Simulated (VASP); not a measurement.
# NaWO3 (Pm-3m) in VASP: single point with PBEsol

Aim: the single point of NaWO3 with PBEsol.

Program: VASP 6.6.1. These are calculated values, not measurements. Logs are shortened: lines on timing, memory, paths and dates and some standing lists are left out, and cuts for length are marked.

### 1 The cell of the first run

It takes space group Pm-3m (No. 221, cubic). Conventional cell: a = 3.875 Å, b = 3.875 Å, c = 3.875 Å, α = 90.00°, β = 90.00°, γ = 90.00°. Within 3.6 Å of Na (site symmetry m-3m) lie 12 O at 2.74 Å and 8 W at 3.36 Å. Within 2.6 Å of W (site symmetry m-3m) lie 6 O at 1.94 Å. Within 2.6 Å of O (site symmetry 4/mmm) lie 2 W at 1.94 Å.

### 2 Single point, PBEsol

Input file POSCAR:

```
NaWO3
1.0
    3.8753666531      0.0000000000      0.0000000000
    0.0000000000      3.8753666531      0.0000000000
    0.0000000000      0.0000000000      3.8753666531
Na W O
1 1 3
Direct
    0.0000000000      0.0000000000      0.0000000000
    0.5000000000      0.5000000000      0.5000000000
    0.5000000000      0.5000000000      0.0000000000
    0.0000000000      0.5000000000      0.5000000000
    0.5000000000      0.0000000000      0.5000000000
```

Input file INCAR.step1:

```
  PREC = Accurate
  ENCUT = 520
  EDIFF = 1E-6
  ISMEAR = 0
  SIGMA = 0.1
  LREAL = F
  LASPH = T
  NELM = 80
  ALGO = Normal
  ISIF = 2
  LWAVE = F
  LCHARG = T
  LMAXMIX = 4
  GGA = PS
  NBANDS = 28
```

Input file KPOINTS.step1:

```
regular mesh
0
Gamma
  10 10 10
```

Input file INCAR.step2:

```
  PREC = Accurate
  ENCUT = 520
  EDIFF = 1E-6
  ISMEAR = -5
  SIGMA = 0.1
  LREAL = F
  LASPH = T
  NELM = 80
  ALGO = Normal
  ISIF = 2
  LWAVE = F
  LCHARG = F
  LMAXMIX = 4
  GGA = PS
  LORBIT = 11
  NEDOS = 1001
  ICHARG = 11
```

Input file KPOINTS.step2:

```
regular mesh
0
Gamma
  15 15 15
```

Potentials or basis: VASP PAW PBE potentials, release 64 (Na_pv, W_sv, O).

Launch:

```
$ cat potpaw_PBE.64/Na_pv/POTCAR potpaw_PBE.64/W_sv/POTCAR potpaw_PBE.64/O/POTCAR > POTCAR
$ cp INCAR.step1 INCAR
$ cp KPOINTS.step1 KPOINTS
$ mpirun -np 1 vasp_std > vasp.out
$ cp INCAR.step2 INCAR
$ cp KPOINTS.step2 KPOINTS
$ mpirun -np 1 vasp_std > vasp.out
```

OUTCAR:

```text
PREC = Accurate
   ENCUT = 520
   EDIFF = 1E-6
   ISMEAR = -5
   LREAL = F
   LASPH = T
   NELM = 80
   ISIF = 2
   GGA = PS
   LORBIT = 11
   ICHARG = 11

 ion  position               nearest neighbor table
   1  0.000  0.000  0.000-
   2  0.500  0.500  0.500-   3 1.94   4 1.94   5 1.94   3 1.94   5 1.94   4 1.94
   3  0.500  0.500  0.000-   2 1.94   2 1.94
   4  0.000  0.500  0.500-   2 1.94   2 1.94
   5  0.500  0.000  0.500-   2 1.94   2 1.94

  LATTYP: Found a simple cubic cell.
 ALAT       =     3.8753666531

  Lattice vectors:

 A1 = (   3.8753666531,   0.0000000000,   0.0000000000)
 A2 = (   0.0000000000,   3.8753666531,   0.0000000000)
 A3 = (   0.0000000000,   0.0000000000,   3.8753666531)

Analysis of symmetry for initial positions (statically):
=====================================================================
 Subroutine PRICEL returns:
 Original cell was already a primitive cell.

 Routine SETGRP: Setting up the symmetry group for a
 simple cubic supercell.

 Subroutine GETGRP returns: Found 48 space group operations
 (whereof 48 operations were pure point group operations)
 out of a pool of 48 trial point group operations.

The static configuration has the point symmetry O_h .

Analysis of symmetry for dynamics (positions and initial velocities):
=====================================================================
 Subroutine PRICEL returns:
 Original cell was already a primitive cell.

 Routine SETGRP: Setting up the symmetry group for a
 simple cubic supercell.

 Subroutine GETGRP returns: Found 48 space group operations
 (whereof 48 operations were pure point group operations)
 out of a pool of 48 trial point group operations.

The dynamic configuration has the point symmetry O_h .

 Subroutine INISYM returns: Found 48 space group operations
 (whereof 48 operations are pure point group operations),
 and found     1 'primitive' translations

----------------------------------------------------------------------------------------

                                     Primitive cell

  volume of cell :      58.2021

  direct lattice vectors                    reciprocal lattice vectors
     3.875366653  0.000000000  0.000000000     0.258040100  0.000000000  0.000000000
     0.000000000  3.875366653  0.000000000     0.000000000  0.258040100  0.000000000
     0.000000000  0.000000000  3.875366653     0.000000000  0.000000000  0.258040100

  length of vectors
     3.875366653  3.875366653  3.875366653     0.258040100  0.258040100  0.258040100

  position of ions in fractional coordinates (direct lattice)
     0.000000000  0.000000000  0.000000000
     0.500000000  0.500000000  0.500000000
     0.500000000  0.500000000  0.000000000
     0.000000000  0.500000000  0.500000000
     0.500000000  0.000000000  0.500000000

  ion indices of the primitive-cell ions
   primitive index   ion index
                 1           1
                 2           2
                 3           3
                 4           4
                 5           5

----------------------------------------------------------------------------------------

 KPOINTS: regular mesh

Automatic generation of k-mesh.
 Grid dimensions read from file:
 generate k-points for:   15   15   15

 Generating k-lattice:

  Cartesian coordinates                     Fractional coordinates (reciprocal lattice)
     0.017202673  0.000000000  0.000000000     0.066666667  0.000000000  0.000000000
     0.000000000  0.017202673  0.000000000     0.000000000  0.066666667  0.000000000
     0.000000000  0.000000000  0.017202673     0.000000000  0.000000000  0.066666667

  Length of vectors
     0.017202673  0.017202673  0.017202673

  Shift w.r.t. Gamma in fractional coordinates (k-lattice)
     0.000000000  0.000000000  0.000000000

 TETIRR: Found   1667 inequivalent tetrahedra from    20250

 Subroutine IBZKPT returns following result:
 ===========================================

 Found    120 irreducible k-points:

 Following reciprocal coordinates:
            Coordinates               Weight
  0.000000  0.000000  0.000000      1.000000
  0.066667  0.000000  0.000000      6.000000
  0.133333  0.000000  0.000000      6.000000
  0.200000  0.000000  0.000000      6.000000
  0.266667  0.000000  0.000000      6.000000
  0.333333  0.000000  0.000000      6.000000
[... 16 lines left out ...]
  0.266667  0.200000  0.000000     24.000000
  0.333333  0.200000  0.000000     24.000000
 [... further k-points ...]
   k-points           NKPTS =    120   k-points in BZ     NKDIM =    120   number of bands    NBANDS=     23
   number of dos      NEDOS =   1001   number of ions     NIONS =      5
   total plane-waves  NPLWV =  27000
   dimension x,y,z NGX =    30 NGY =   30 NGZ =   30
   dimension x,y,z NGXF=    60 NGYF=   60 NGZF=   60
   ions per type =               1   1   3
   NGX,Y,Z   is equivalent  to a cutoff of  12.87, 12.87, 12.87 a.u.
   NGXF,Y,Z  is equivalent  to a cutoff of  25.74, 25.74, 25.74 a.u.
 SYSTEM =  unknown system
   PREC   = accura    normal or accurate (medium, high low for compatibility)
   ISTART =      0    job   : 0-new  1-cont  2-samecut
   ICHARG =     11    charge: 1-file 2-atom 10-const
   ISPIN  =      1    spin polarized calculation?
   LNONCOLLINEAR =      F non collinear calculations
   LSORBIT =      F    spin-orbit coupling
   LASPH  =      T    aspherical Exc in radial PAW
   ENCUT  =  520.0 eV  38.22 Ry    6.18 a.u.   7.21  7.21  7.21*2*pi/ulx,y,z
   NELM   =     80;   NELMIN=  2; NELMDL=  0     # of ELM steps
   EDIFF  = 0.1E-05   stopping-criterion for ELM
   LREAL  =      F    real-space projection
   EDIFFG = 0.1E-04   stopping-criterion for IOM
   NSW    =      0    number of steps for IOM
   IBRION =     -1    ionic relax: 0-MD 1-quasi-New 2-CG
   NFREE  =      0    steps in history (QN), initial steepest desc. (CG)
   ISIF   =      2    stress and relaxation
   ISYM   =      2    0-nonsym 1-usesym 2-fastsym
   POTIM  = 0.5000    time-step for ionic-motion
   TEBEG  =    0.0;   TEEND  =   0.0 temperature during run
   PSTRESS=    0.0 pullay stress
   NELECT =      39.0000    total number of electrons
   NUPDOWN=      -1.0000    fix difference up-down
   EMIN   =  10.00;   EMAX   =-10.00  energy-range for DOS
   EFERMI =   0.00;   METHOD = LEGACY
   ISMEAR =    -5;   SIGMA  =   0.10  broadening in eV -4-tet -1-fermi 0-gaus
   EFERMI_NEDOS =   21; number of points for ismear=-14 and -15
   IALGO  =     38    algorithm
   IMIX   =      4    mixing-type and parameters
     AMIX     =   0.40;   BMIX     =  1.00
     AMIX_MAG =   1.60;   BMIX_MAG =  1.00
  volume/ion in A,a.u.               =      11.64        78.55
  Fermi-wavevector in a.u.,A,eV,Ry     =   1.432573  2.707171 27.922784  2.052267
  Thomas-Fermi vector in A             =   2.552186
   LORBIT       =     11    0 simple, 1 ext, 2 COOP (PROOUT), +10 PAW based schemes
   GGA     = PS    functional components
   LHFCALC =     F    Hartree Fock is set to
   AEXX    =    0.0000 exact exchange contribution
   IVDW    =     0    specifies the selected vdW correction
   LEPSILON=     F    determine dielectric tensor
   LRPA    =     F    only Hartree local field effects (RPA)
 non-spin polarized calculation
 Fermi weights with tetrahedron method with Bloechl corrections
  energy-cutoff  :      520.00
  volume of cell :       58.20
 maximum number of plane-waves:      1594
 NGX is ok and might be reduce to    30

 number of electron      39.0000042 magnetization

 Free energy of the ion-electron system (eV)
  ---------------------------------------------------
  ext. energy  EPLUGINS =         0.00000000
  ---------------------------------------------------
  free energy    TOTEN  =       -41.63189729 eV

  energy without entropy =      -41.63189729  energy(sigma->0) =      -41.63189729

 E-fermi :   5.9907     XC(G=0): -11.0121

 val. band max:        5.9010798893   @ k =   0.2000   0.2000   0.1333
 cond. band min:       5.9845464286   @ k =   0.2000   0.1333   0.1333
 fundamental gap:      0.0834665393
 Fermi energy:         5.9907071038

 k-point     1 :       0.0000    0.0000    0.0000
  band No.  band energies     occupation
      1     -70.1680      2.00000
      2     -34.4451      2.00000
      3     -34.4451      2.00000
      4     -34.4451      2.00000
      5     -18.4288      2.00000
      6     -18.4288      2.00000
[... 15 lines left out ...]
     22       4.4506      2.00000
     23       8.1838      0.00000

 k-point     2 :       0.0667    0.0000    0.0000
  band No.  band energies     occupation
      1     -70.1680      2.00000
      2     -34.4483      2.00000
      3     -34.4450      2.00000
      4     -34.4450      2.00000
      5     -18.4305      2.00000
      6     -18.4287      2.00000
[... 15 lines left out ...]
     22       4.6455      2.00000
     23       8.2730      0.00000

 k-point     3 :       0.1333    0.0000    0.0000
  band No.  band energies     occupation
      1     -70.1679      2.00000
      2     -34.4572      2.00000
      3     -34.4446      2.00000
      4     -34.4446      2.00000
      5     -18.4354      2.00000
      6     -18.4285      2.00000
[... 15 lines left out ...]
     22       5.1229      2.00000
     23       8.5141      0.00000
[... 495 lines left out ...]
 k-point    23 :       0.2667    0.2000    0.0000
  band No.  band energies     occupation
      1     -70.1676      2.00000
      2     -34.4841      2.00000
      3     -34.4685      2.00000
      4     -34.4422      2.00000
      5     -18.4478      2.00000
      6     -18.4367      2.00000
[... 15 lines left out ...]
     22       6.8162      0.00000
     23       9.7293      0.00000

 k-point    24 :       0.3333    0.2000    0.0000
  band No.  band energies     occupation
      1     -70.1674      2.00000
      2     -34.4984      2.00000
      3     -34.4678      2.00000
      4     -34.4416      2.00000
      5     -18.4535      2.00000
      6     -18.4360      2.00000
[... 15 lines left out ...]
     22       7.2841      0.00000
     23       9.9337      0.00000

 [... further k-points ...]

------------------------ aborting loop because EDIFF is reached ----------------------------------------

  FORCE on cell =-STRESS in cart. coord.  units (eV):
  Direction    XX          YY          ZZ          XY          YZ          ZX
  --------------------------------------------------------------------------------------
  -------------------------------------------------------------------------------------
  Total        0.4483594      0.4483594      0.4483594      0.0000000      0.0000000      0.0000000
  in kB       12.3423664     12.3423664     12.3423664      0.0000000      0.0000000      0.0000000
  external PRESSURE =      12.3423664 kB  Pullay stress =       0.0000000 kB

 VOLUME and BASIS-vectors are now :
 -----------------------------------------------------------------------------
  energy-cutoff  :      520.00
  volume of cell :       58.20
      direct lattice vectors                 reciprocal lattice vectors
     3.875366653  0.000000000  0.000000000     0.258040100  0.000000000  0.000000000
     0.000000000  3.875366653  0.000000000     0.000000000  0.258040100  0.000000000
     0.000000000  0.000000000  3.875366653     0.000000000  0.000000000  0.258040100

 POSITION                                       TOTAL-FORCE (eV/Angst)
 -----------------------------------------------------------------------------------
      0.00000      0.00000      0.00000         0.000000      0.000000      0.000000
      1.93768      1.93768      1.93768         0.000000      0.000000      0.000000
      1.93768      1.93768      0.00000         0.000000      0.000000      0.000000
      0.00000      1.93768      1.93768         0.000000      0.000000      0.000000
      1.93768      0.00000      1.93768         0.000000      0.000000      0.000000
 -----------------------------------------------------------------------------------
    total drift:                                0.000000      0.000000     -0.000000

  FREE ENERGIE OF THE ION-ELECTRON SYSTEM (eV)
  ---------------------------------------------------
  free  energy   TOTEN  =       -41.6318972946 eV

  energy  without entropy=      -41.6318972946  energy(sigma->0) =      -41.63189729

 total charge

# of ion       s       p       d       tot
------------------------------------------
    1        0.031   5.975   0.000   6.006
    2        2.362   6.503   3.183  12.048
    3        1.558   3.503   0.000   5.061
    4        1.558   3.503   0.000   5.061
    5        1.558   3.503   0.000   5.061
--------------------------------------------------
tot          7.067  22.987   3.183  33.237
```

Wall time 86 s (1 thread of AMD EPYC 9R45 (Zen 5), shared host); peak memory 0.25 GiB.

What came out:

```yaml
Valence_electrons_inside_the_program's_atomic_spheres: Na 6.01; W 12.05; O 5.06
```

Levels at points of the mesh, in eV from the Fermi level:
```tsv
k point	band 17	band 18	band 19	band 20	band 21	band 22
(0.00, 0.00, 0.00)	-3.78	-3.78	-3.78	-1.54	-1.54	-1.54
```

Caveat: the PAW data sets were made with another functional, which shifts forces and pressure a little; spin-orbit coupling is left out, which moves the levels of the heavy elements; an odd number of electrons without spin polarisation forces a metal; a magnetic or distorted state may lie lower.
